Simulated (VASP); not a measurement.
# Band-edge properties of BN, part 2 of 8

Wanted: where the band edges of BN lie, how heavy the carriers are and how strain moves the gap. The start is a cell from a database of measured crystal structures.

VASP 6.6.1, plane waves and PAW; the level of theory is named at each step.

So far, least gap on mesh and path (eV): step 3 (bands on a dense mesh) 4.12.

The database entry behind the starting cell differs from later determinations by our own check (about 0.3 % short, minor phase), so it need not match the best structure at ambient conditions.

## 4. Effective masses

Level of this step: PBEsol; plane waves and PAW (B, N) (VASP).

Masses follow from the curvature at each edge; two step lengths test the parabola and the numerical noise.

Input file INCAR:

```
SYSTEM = BN
PREC = Accurate
ENCUT = 520
EDIFF = 1E-08
NELM = 100
ISMEAR = 0
SIGMA = 0.02
LREAL = .FALSE.
ALGO = Normal
GGA = PS
NBANDS = 14
LORBIT = 11
LWAVE = .FALSE.
LCHARG = .FALSE.
KPAR = 4
```

Input file POSCAR:

```
BN
1.0
    2.4982400000      0.0000000000      0.0000000000
   -1.2491200000      2.1635390000      0.0000000000
    0.0000000000      0.0000000000      6.6357000000
B N
2 2
Direct
    0.3333330000      0.6666670000      0.2500000000
    0.6666670000      0.3333330000      0.7500000000
    0.3333330000      0.6666670000      0.7500000000
    0.6666670000      0.3333330000      0.2500000000
```

Input file KPOINTS:

```
Automatic mesh
0
Gamma
12 12 4
0 0 0
```

Input file KPOINTS_OPT:

```
points round the band edges
26
Reciprocal
  0.3043478200   0.3043478200   0.0000000000 1
  0.5000000000   0.0000000000   0.0000000000 1
  0.3011669620   0.3059382490   0.0000000000 1
  0.3075286780   0.3027573910   0.0000000000 1
  0.3043478200   0.3015931166   0.0000000000 1
  0.3043478200   0.3071025234   0.0000000000 1
  0.3043478200   0.3043478200  -0.0084488356 1
  0.3043478200   0.3043478200   0.0084488356 1
  0.2924196026   0.3103119287   0.0000000000 1
  0.3162760374   0.2983837113   0.0000000000 1
  0.3043478200   0.2940176822   0.0000000000 1
  0.3043478200   0.3146779578   0.0000000000 1
  0.3043478200   0.3043478200  -0.0316831337 1
  0.3043478200   0.3043478200   0.0316831337 1
  0.4968191420   0.0015904290   0.0000000000 1
  0.5031808580  -0.0015904290   0.0000000000 1
  0.5000000000  -0.0027547034   0.0000000000 1
  0.5000000000   0.0027547034   0.0000000000 1
  0.5000000000   0.0000000000  -0.0084488356 1
  0.5000000000   0.0000000000   0.0084488356 1
  0.4880717826   0.0059641087   0.0000000000 1
  0.5119282174  -0.0059641087   0.0000000000 1
  0.5000000000  -0.0103301378   0.0000000000 1
  0.5000000000   0.0103301378   0.0000000000 1
  0.5000000000   0.0000000000  -0.0316831337 1
  0.5000000000   0.0000000000   0.0316831337 1
```

PAW data sets: B and N (PBE family, release 64).

Launch:

```bash
$ mpirun -np 4 vasp_std
```

What it wrote:

```text
[... set-up lines as in an earlier step ...]
 entering main loop
       N       E                     dE             d eps       ncg     rms          rms(c)
[... 12 cycles as in an earlier step ...]
DAV:  13    -0.365533249142E+02   -0.64814E-07   -0.58424E-07  2124   0.607E-03    0.799E-04
DAV:  14    -0.365533249726E+02   -0.58375E-07   -0.86632E-08  1692   0.216E-03    0.186E-04
DAV:  15    -0.365533249706E+02    0.19525E-08   -0.12467E-09  1548   0.305E-04
   1 F= -.36553325E+02 E0= -.36553325E+02  d E =-.938612E-30
 Start KPOINTS_OPT (optional k-point list driver)
k-point batch [1-26\26]
       N       E                     dE             ncg
DAV:   1     0.379479829826E+03   -0.21108E+05      728
DAV:   2    -0.162278154863E+04   -0.20023E+04      940
DAV:   3    -0.170189005285E+04   -0.79109E+02      914
DAV:   4    -0.170242841235E+04   -0.53836E+00      872
DAV:   5    -0.170243296210E+04   -0.45498E-02      926
DAV:   6    -0.170243301483E+04   -0.52726E-04      860
DAV:   7    -0.170243301557E+04   -0.73753E-06      926
DAV:   8    -0.170243301558E+04   -0.10658E-07      724
DAV:   9    -0.170243301558E+04   -0.10841E-08      670
```

Elapsed: 13 s, on 4 MPI ranks of AMD EPYC 7R43, shared host; peak memory 0.55 GiB; 45 s of CPU time.

Parts of OUTCAR (step 4):

```text
 Found     57 irreducible k-points:

   NELECT =      16.0000    total number of electrons

 E-fermi :   2.3752

 k-point     1 :       0.0000    0.0000    0.0000
  band No.  band energies     occupation
    ...
      4      -1.9317      2.00000
      5       0.9316      2.00000
      6       0.9317      2.00000
      7       0.9692      2.00000
      8       0.9693      2.00000
      9       7.2823      0.00000
     10      12.4306      0.00000
     11      13.7977      0.00000
     12      13.7978      0.00000
     13      13.9245      0.00000
    ...

 k-point     2 :       0.0833   -0.0000    0.0000
  band No.  band energies     occupation
    ...
      4      -1.7623      2.00000
      5       0.3701      2.00000
      6       0.4029      2.00000
      7       0.6668      2.00000
      8       0.7088      2.00000
      9       7.5300      0.00000
     10      12.3478      0.00000
     11      13.6334      0.00000
     12      13.8333      0.00000
     13      14.3983      0.00000
    ...

  Total        0.7636374      0.7636372      0.1783254      0.0000000     -0.0000000      0.0000000
  in kB       34.1123918     34.1123822      7.9659611      0.0000000     -0.0000000      0.0000000
  external PRESSURE =      25.3969117 kB  Pullay stress =       0.0000000 kB

 POSITION                                       TOTAL-FORCE (eV/Angst)
 -----------------------------------------------------------------------------------
     -0.00000      1.44236      1.65892        -0.000000     -0.000000      0.000000
      1.24912      0.72118      4.97677        -0.000000      0.000000      0.000000
     -0.00000      1.44236      4.97677         0.000000     -0.000000      0.000000
      1.24912      0.72118      1.65892        -0.000000      0.000000      0.000000
 -----------------------------------------------------------------------------------
    total drift:                               -0.000225      0.000130      0.000003

  FREE ENERGIE OF THE ION-ELECTRON SYSTEM (eV)
  ---------------------------------------------------
  free  energy   TOTEN  =       -36.5533249706 eV

  energy  without entropy=      -36.5533249706  energy(sigma->0) =      -36.55332497

[... 10 parts as in an earlier step ...]

[... 5 further parts left out ...]
```

Numbers from this step:

- SCF cycles: 15
- bands: 14
- irreducible k-points: 57
- Fermi energy: 2.375 eV
- pressure: 2.540 GPa

Central differences; holes have negative curvature. Effective masses along the Cartesian axes:

```tsv
edge	band from the gap	direction	step (Å⁻¹)	mass (electron masses)
VBM	-1	x	0.008	-1.352
VBM	-1	y	0.008	-0.6641
VBM	-1	z	0.008	-6.225
VBM	-1	x	0.03	-1.378
VBM	-1	y	0.03	-0.6708
VBM	-1	z	0.03	-6.287
CBM	1	x	0.008	0.3243
CBM	1	y	0.008	0.7497
CBM	1	z	0.008	3.029
CBM	1	x	0.03	0.3248
CBM	1	y	0.03	0.7509
CBM	1	z	0.03	2.999
```

The run ends at a pressure of 2.54 GPa.

## 5. Dielectric tensor, Born charges and zone-centre modes

Perturbation theory gives the screening, the Born charges and the zone-centre modes; it wants a tight threshold.

INCAR: that of step 4 with these lines changed.

```diff
@@ -15 +15,3 @@
 KPAR = 4
+IBRION = 8
+LEPSILON = .TRUE.
```

POSCAR is that of step 4.

Input file KPOINTS:

```
Automatic mesh
0
Gamma
18 18 6
0 0 0
```

Launch:

```bash
$ mpirun -np 4 vasp_std
```

What it wrote:

```text
[... set-up lines as in an earlier step ...]
 entering main loop
       N       E                     dE             d eps       ncg     rms          rms(c)
DAV:   1     0.540538783667E+02    0.54054E+02   -0.81322E+03  4144   0.106E+03
DAV:   2    -0.362200431916E+02   -0.90274E+02   -0.82013E+02  5882   0.241E+02
DAV:   3    -0.400093082806E+02   -0.37893E+01   -0.37690E+01  5368   0.504E+01
DAV:   4    -0.400394589216E+02   -0.30151E-01   -0.30138E-01  4980   0.494E+00
DAV:   5    -0.400398075615E+02   -0.34864E-03   -0.34860E-03  5374   0.514E-01    0.111E+01
DAV:   6    -0.369440527024E+02    0.30958E+01   -0.59268E+00  5116   0.192E+01    0.509E+00
DAV:   7    -0.366414509709E+02    0.30260E+00   -0.50984E-01  5266   0.572E+00    0.309E+00
DAV:   8    -0.365563939005E+02    0.85057E-01   -0.24117E-01  4978   0.347E+00    0.428E-01
DAV:   9    -0.365526738121E+02    0.37201E-02   -0.13913E-02  4696   0.971E-01    0.176E-01
DAV:  10    -0.365532575264E+02   -0.58371E-03   -0.93013E-04  4792   0.250E-01    0.291E-02
DAV:  11    -0.365533346167E+02   -0.77090E-04   -0.70947E-05  5056   0.716E-02    0.203E-02
DAV:  12    -0.365533395667E+02   -0.49499E-05   -0.18821E-05  4606   0.329E-02    0.230E-03
DAV:  13    -0.365533396344E+02   -0.67777E-07   -0.59941E-07  5458   0.615E-03    0.799E-04
DAV:  14    -0.365533396952E+02   -0.60760E-07   -0.84852E-08  4540   0.214E-03    0.182E-04
DAV:  15    -0.365533396932E+02    0.20289E-08   -0.13238E-09  4076   0.312E-04
   1 F= -.36553340E+02 E0= -.36553340E+02  d E =-.311090E-14
 Linear response reoptimize wavefunctions to high precision
DAV:   1    -0.365533396925E+02    0.72237E-09   -0.10108E-10  3020   0.100E-04
DAV:   2    -0.365533396925E+02   -0.86402E-11   -0.70060E-12  2408   0.268E-05
 Linear response G [H, r] |phi>, progress :
  Direction:   1
       N       E                     dE             d eps       ncg     rms
RMM:   1    -0.576707186134E+02   -0.57671E+02    0.50314E+01  8969   0.698E+01
RMM:   2    -0.574366262382E+02    0.23409E+00   -0.27837E+00  6884   0.148E+01
RMM:   3    -0.574737594723E+02   -0.37133E-01   -0.23572E-02  7490   0.126E+00
RMM:   4    -0.574751410096E+02   -0.13815E-02   -0.46897E-04  7829   0.180E-01
RMM:   5    -0.574751690825E+02   -0.28073E-04   -0.13751E-05  7779   0.267E-02
RMM:   6    -0.574751705692E+02   -0.14867E-05   -0.41208E-06  7891   0.478E-03
RMM:   7    -0.574751706077E+02   -0.38497E-07   -0.37211E-06  7534   0.137E-03
RMM:   8    -0.574751706602E+02   -0.52547E-07   -0.42118E-06  6093   0.756E-04
RMM:   9    -0.574751706830E+02   -0.22779E-07   -0.44956E-06  5589   0.679E-04
RMM:  10    -0.574751706785E+02    0.44723E-08   -0.68609E-06  5143   0.667E-04
RMM:  11    -0.574751706963E+02   -0.17777E-07    0.74958E-06  4826   0.667E-04
RMM:  12    -0.574751706896E+02    0.66959E-08   -0.21726E-05  4523   0.669E-04
 Linear response G [H, r] |phi>, progress :
  Direction:   2
       N       E                     dE             d eps       ncg     rms
RMM:   1    -0.610996502646E+02   -0.61100E+02   -0.16260E+01  8497   0.663E+01
RMM:   2    -0.611178682990E+02   -0.18218E-01   -0.17837E+00  6944   0.119E+01
RMM:   3    -0.611388932088E+02   -0.21025E-01   -0.17349E-02  7366   0.997E-01
RMM:   4    -0.611394220850E+02   -0.52888E-03   -0.29234E-04  7640   0.139E-01
RMM:   5    -0.611394325701E+02   -0.10485E-04   -0.10716E-05  7672   0.193E-02
RMM:   6    -0.611394329488E+02   -0.37878E-06   -0.33183E-06  7788   0.336E-03
RMM:   7    -0.611394329615E+02   -0.12699E-07   -0.32003E-06  7267   0.102E-03
RMM:   8    -0.611394330010E+02   -0.39494E-07   -0.38834E-06  5716   0.651E-04
RMM:   9    -0.611394330241E+02   -0.23088E-07   -0.92790E-07  5077   0.613E-04
RMM:  10    -0.611394330221E+02    0.20213E-08   -0.28948E-05  4700   0.611E-04
RMM:  11    -0.611394330211E+02    0.10318E-08   -0.14029E-05  4469   0.611E-04
 Linear response G [H, r] |phi>, progress :
  Direction:   3
       N       E                     dE             d eps       ncg     rms
RMM:   1    -0.559956302241E+02   -0.55996E+02    0.10750E+02  7805   0.788E+01
RMM:   2    -0.588628432055E+02   -0.28672E+01   -0.18409E+00  6746   0.109E+01
RMM:   3    -0.588875004654E+02   -0.24657E-01   -0.23788E-02  7119   0.990E-01
RMM:   4    -0.588880438732E+02   -0.54341E-03   -0.73033E-04  7403   0.174E-01
RMM:   5    -0.588880551317E+02   -0.11258E-04   -0.18670E-05  7361   0.233E-02
RMM:   6    -0.588880555446E+02   -0.41288E-06   -0.25783E-06  7222   0.478E-03
RMM:   7    -0.588880555609E+02   -0.16276E-07   -0.17772E-06  6269   0.119E-03
RMM:   8    -0.588880555683E+02   -0.74175E-08   -0.17911E-06  5859   0.594E-04
RMM:   9    -0.588880555706E+02   -0.22837E-08   -0.17774E-06  4920   0.484E-04
RMM:  10    -0.588880555719E+02   -0.13639E-08   -0.19869E-06  4510   0.469E-04
RMM:  11    -0.588880555726E+02   -0.66755E-09   -0.28477E-06  4237   0.469E-04
RMM:  12    -0.588880555724E+02    0.16455E-09   -0.25120E-06  3842   0.468E-04
 Linear response to external field (no local field effect), progress :
  Direction:   1
       N       E                     dE             d eps       ncg     rms          rms(c)
RMM:   1    -0.422509873836E+00   -0.42251E+00   -0.19254E+00  8211   0.311E+00
RMM:   2    -0.434005360080E+00   -0.11495E-01   -0.36484E-03  7050   0.346E-01
RMM:   3    -0.434039002812E+00   -0.33643E-04   -0.44906E-05  7244   0.307E-02
RMM:   4    -0.434039531086E+00   -0.52827E-06   -0.63881E-07  7530   0.413E-03
RMM:   5    -0.434039538148E+00   -0.70621E-08   -0.24353E-08  6958   0.520E-04
 change of polarisation eV/A/(eV/A) component  1 :     0.868     0.222    -0.026
 dielectric tensor                  component  1 :     5.380     1.121    -0.131
 Linear response to external field (no local field effect), progress :
  Direction:   2
       N       E                     dE             d eps       ncg     rms          rms(c)
RMM:   1    -0.338114845454E+00   -0.33811E+00   -0.13516E+00  7964   0.298E+00
RMM:   2    -0.347125590756E+00   -0.90107E-02   -0.27078E-03  7025   0.322E-01
RMM:   3    -0.347155721344E+00   -0.30131E-04   -0.35508E-05  7266   0.284E-02
RMM:   4    -0.347156194214E+00   -0.47287E-06   -0.60675E-07  7586   0.425E-03
RMM:   5    -0.347156200515E+00   -0.63007E-08   -0.21931E-08  6936   0.513E-04
 change of polarisation eV/A/(eV/A) component  2 :     0.222     0.694    -0.034
 dielectric tensor                  component  2 :     1.121     4.503    -0.171
 Linear response to external field (no local field effect), progress :
  Direction:   3
       N       E                     dE             d eps       ncg     rms          rms(c)
RMM:   1    -0.203250609389E+00   -0.20325E+00   -0.49732E-01  8200   0.240E+00
[...]
o |phi(0)>         403           7 -1.284190723256909E-004
 HAMIL_LR internal error: the vector H(1)-e(1) S(1) |phi(0)> is not orthogonal t
 o |phi(0)>         403           8 -1.288298186115852E-004
 HAMIL_LR internal error: the vector H(1)-e(1) S(1) |phi(0)> is not orthogonal t
 o |phi(0)>         407           7 -1.196828787784739E-004
 HAMIL_LR internal error: the vector H(1)-e(1) S(1) |phi(0)> is not orthogonal t
 o |phi(0)>         407           8 -1.201417473846375E-004
 HAMIL_LR internal error: the vector H(1)-e(1) S(1) |phi(0)> is not orthogonal t
 o |phi(0)>         411           6 -1.117154258923319E-004
 HAMIL_LR internal error: the vector H(1)-e(1) S(1) |phi(0)> is not orthogonal t
 o |phi(0)>         411           7 -1.121994599753984E-004
 HAMIL_LR internal error: the vector H(1)-e(1) S(1) |phi(0)> is not orthogonal t
 o |phi(0)>         415           5 -1.072670664587858E-004
 HAMIL_LR internal error: the vector H(1)-e(1) S(1) |phi(0)> is not orthogonal t
 o |phi(0)>         415           6 -1.077621830789244E-004
 HAMIL_LR internal error: the vector H(1)-e(1) S(1) |phi(0)> is not orthogonal t
 o |phi(0)>         423           7 -1.098623570508599E-004
 HAMIL_LR internal error: the vector H(1)-e(1) S(1) |phi(0)> is not orthogonal t
 o |phi(0)>         423           8 -1.106764501844770E-004
 HAMIL_LR internal error: the vector H(1)-e(1) S(1) |phi(0)> is not orthogonal t
 o |phi(0)>         321           5 -1.037532187358713E-004
 HAMIL_LR internal error: the vector H(1)-e(1) S(1) |phi(0)> is not orthogonal t
 o |phi(0)>         321           6 -1.046416408287260E-004
 HAMIL_LR internal error: the vector H(1)-e(1) S(1) |phi(0)> is not orthogonal t
 o |phi(0)>         428           7 -1.114929343165247E-004
 HAMIL_LR internal error: the vector H(1)-e(1) S(1) |phi(0)> is not orthogonal t
 o |phi(0)>         428           8 -1.122146497531812E-004
 HAMIL_LR internal error: the vector H(1)-e(1) S(1) |phi(0)> is not orthogonal t
 o |phi(0)>         443           5 -1.051331940448222E-004
 HAMIL_LR internal error: the vector H(1)-e(1) S(1) |phi(0)> is not orthogonal t
 o |phi(0)>         443           6 -1.057019402402742E-004
 HAMIL_LR internal error: the vector H(1)-e(1) S(1) |phi(0)> is not orthogonal t
 o |phi(0)>         448           5 -1.039055114975436E-004
 HAMIL_LR internal error: the vector H(1)-e(1) S(1) |phi(0)> is not orthogonal t
 o |phi(0)>         448           6 -1.044387638861055E-004
 HAMIL_LR internal error: the vector H(1)-e(1) S(1) |phi(0)> is not orthogonal t
 o |phi(0)>         438           6 -1.045663751289977E-004
 HAMIL_LR internal error: the vector H(1)-e(1) S(1) |phi(0)> is not orthogonal t
 o |phi(0)>         532           7 -1.247824936600125E-004
 HAMIL_LR internal error: the vector H(1)-e(1) S(1) |phi(0)> is not orthogonal t
 o |phi(0)>         405           7 -1.244442529666984E-004
 HAMIL_LR internal error: the vector H(1)-e(1) S(1) |phi(0)> is not orthogonal t
 o |phi(0)>         405           8 -1.248801667459304E-004
 HAMIL_LR internal error: the vector H(1)-e(1) S(1) |phi(0)> is not orthogonal t
 o |phi(0)>         536           7 -1.156587014440255E-004
 HAMIL_LR internal error: the vector H(1)-e(1) S(1) |phi(0)> is not orthogonal t
 o |phi(0)>         409           7 -1.152814980113969E-004
 HAMIL_LR internal error: the vector H(1)-e(1) S(1) |phi(0)> is not orthogonal t
 o |phi(0)>         409           8 -1.157567466161247E-004
 HAMIL_LR internal error: the vector H(1)-e(1) S(1) |phi(0)> is not orthogonal t
 o |phi(0)>         540           5 -1.094675425919525E-004
 HAMIL_LR internal error: the vector H(1)-e(1) S(1) |phi(0)> is not orthogonal t
 o |phi(0)>         530           7 -1.287353447279108E-004
 HAMIL_LR internal error: the vector H(1)-e(1) S(1) |phi(0)> is not orthogonal t
 o |phi(0)>         544           5 -1.066447025416944E-004
 HAMIL_LR internal error: the vector H(1)-e(1) S(1) |phi(0)> is not orthogonal t
 o |phi(0)>         534           7 -1.200458806919075E-004
 HAMIL_LR internal error: the vector H(1)-e(1) S(1) |phi(0)> is not orthogonal t
 o |phi(0)>         413           5 -1.090648433190039E-004
 HAMIL_LR internal error: the vector H(1)-e(1) S(1) |phi(0)> is not orthogonal t
 o |phi(0)>         413           6 -1.095587060215009E-004
 HAMIL_LR internal error: the vector H(1)-e(1) S(1) |phi(0)> is not orthogonal t
 o |phi(0)>         538           7 -1.121048338707936E-004
 HAMIL_LR internal error: the vector H(1)-e(1) S(1) |phi(0)> is not orthogonal t
 o |phi(0)>         417           5 -1.062350829559508E-004
 HAMIL_LR internal error: the vector H(1)-e(1) S(1) |phi(0)> is not orthogonal t
 o |phi(0)>         417           6 -1.067304907231004E-004
 HAMIL_LR internal error: the vector H(1)-e(1) S(1) |phi(0)> is not orthogonal t
 o |phi(0)>         542           5 -1.076772708688556E-004
 HAMIL_LR internal error: the vector H(1)-e(1) S(1) |phi(0)> is not orthogonal t
 o |phi(0)>         546           6 -1.063079207871602E-004
 HAMIL_LR internal error: the vector H(1)-e(1) S(1) |phi(0)> is not orthogonal t
 o |phi(0)>         555           7 -1.119552455662379E-004
 HAMIL_LR internal error: the vector H(1)-e(1) S(1) |phi(0)> is not orthogonal t
 o |phi(0)>         560           7 -1.096786200984745E-004
 HAMIL_LR internal error: the vector H(1)-e(1) S(1) |phi(0)> is not orthogonal t
 o |phi(0)>         550           8 -1.103793945216036E-004
 HAMIL_LR internal error: the vector H(1)-e(1) S(1) |phi(0)> is not orthogonal t
 o |phi(0)>         433           7 -1.072334365673951E-004
 HAMIL_LR internal error: the vector H(1)-e(1) S(1) |phi(0)> is not orthogonal t
 o |phi(0)>         433           8 -1.069036247831751E-004
 HAMIL_LR internal error: the vector H(1)-e(1) S(1) |phi(0)> is not orthogonal t
 o |phi(0)>         575           5 -1.043123220381970E-004
 HAMIL_LR internal error: the vector H(1)-e(1) S(1) |phi(0)> is not orthogonal t
 o |phi(0)>         580           5 -1.036944777375315E-004
 HAMIL_LR internal error: the vector H(1)-e(1) S(1) |phi(0)> is not orthogonal t
 o |phi(0)>         570           5 -1.055425868906196E-004
 HAMIL_LR internal error: the vector H(1)-e(1) S(1) |phi(0)> is not orthogonal t
 o |phi(0)>         453           5 -1.032889848633922E-004
 HAMIL_LR internal error: the vector H(1)-e(1) S(1) |phi(0)> is not orthogonal t
 o |phi(0)>         453           6 -1.038074210467366E-004
 HAMIL_LR internal error: the vector H(1)-e(1) S(1) |phi(0)> is not orthogonal t
 o |phi(0)>         565           5 -1.068322372832914E-004
RMM:  14    -0.235608918969E+00    0.19871E-08   -0.26628E-07 42380   0.166E-04    0.484E-08
 first order change of Fermi-energy   0.33422E-05
 force on displaced ion       3 direction 1 : -42.648  -0.000   0.000
 Born effective charge ion    3 direction 1 :  -2.705   0.000   0.000
 Linear response progress:
  Degree of freedom:   4/  4
       N       E                     dE             d eps       ncg     rms          rms(c)
RMM:   1    -0.266745555440E+00   -0.26675E+00    0.16198E-01 10270   0.301E+00
RMM:   2    -0.267573921251E+00   -0.82837E-03   -0.18886E-03  8823   0.326E-01    0.192E-01
RMM:   3    -0.267719208987E+00   -0.14529E-03   -0.15173E-03  8479   0.231E-01    0.857E-02
RMM:   4    -0.268658568476E+00   -0.93936E-03   -0.67527E-04  8747   0.151E-01    0.151E-02
RMM:   5    -0.268635936917E+00    0.22632E-04   -0.14026E-05  9670   0.275E-02    0.323E-03
RMM:   6    -0.268660169799E+00   -0.24233E-04    0.81565E-06  9983   0.541E-03    0.100E-03
RMM:   7    -0.268642975942E+00    0.17194E-04    0.61627E-07  9111   0.197E-03    0.163E-04
RMM:   8    -0.268642080576E+00    0.89537E-06    0.37229E-07 10316   0.430E-04    0.264E-05
RMM:   9    -0.268642470044E+00   -0.38947E-06    0.47227E-08 10079   0.885E-05    0.123E-05
RMM:  10    -0.268642608994E+00   -0.13895E-06    0.49235E-08 11174   0.490E-05    0.131E-06
RMM:  11    -0.268642609127E+00   -0.13321E-09    0.18554E-08 10672   0.301E-05    0.716E-07
 first order change of Fermi-energy   0.32592E-03
 force on displaced ion       3 direction 3 :  -0.000  -0.000 -13.462
 Born effective charge ion    3 direction 3 :   0.000   0.000  -0.748
 Born effective charges drift removed
 Linear response finished
```

It took 9.1 min on 4 MPI ranks; peak memory 2.9 GiB.

(Continued in part 3 of 8.)

[Lines on the potential files, build, host, timing and source positions are cut from VASP's logs without a mark.]

[Logs are printed without paths, hosts, clocks, repeated set-up lines and the standing remarks that a program may print on its own settings, such as how far it seeks lower states.]

[Hosts, paths, dates, database ids (printed as entryN), source tags and the programs' standing remarks are cut or masked in the printed files.]

[In band tables of VASP the shares of atoms and orbitals are scaled to a sum of 1 inside the atoms' spheres.]
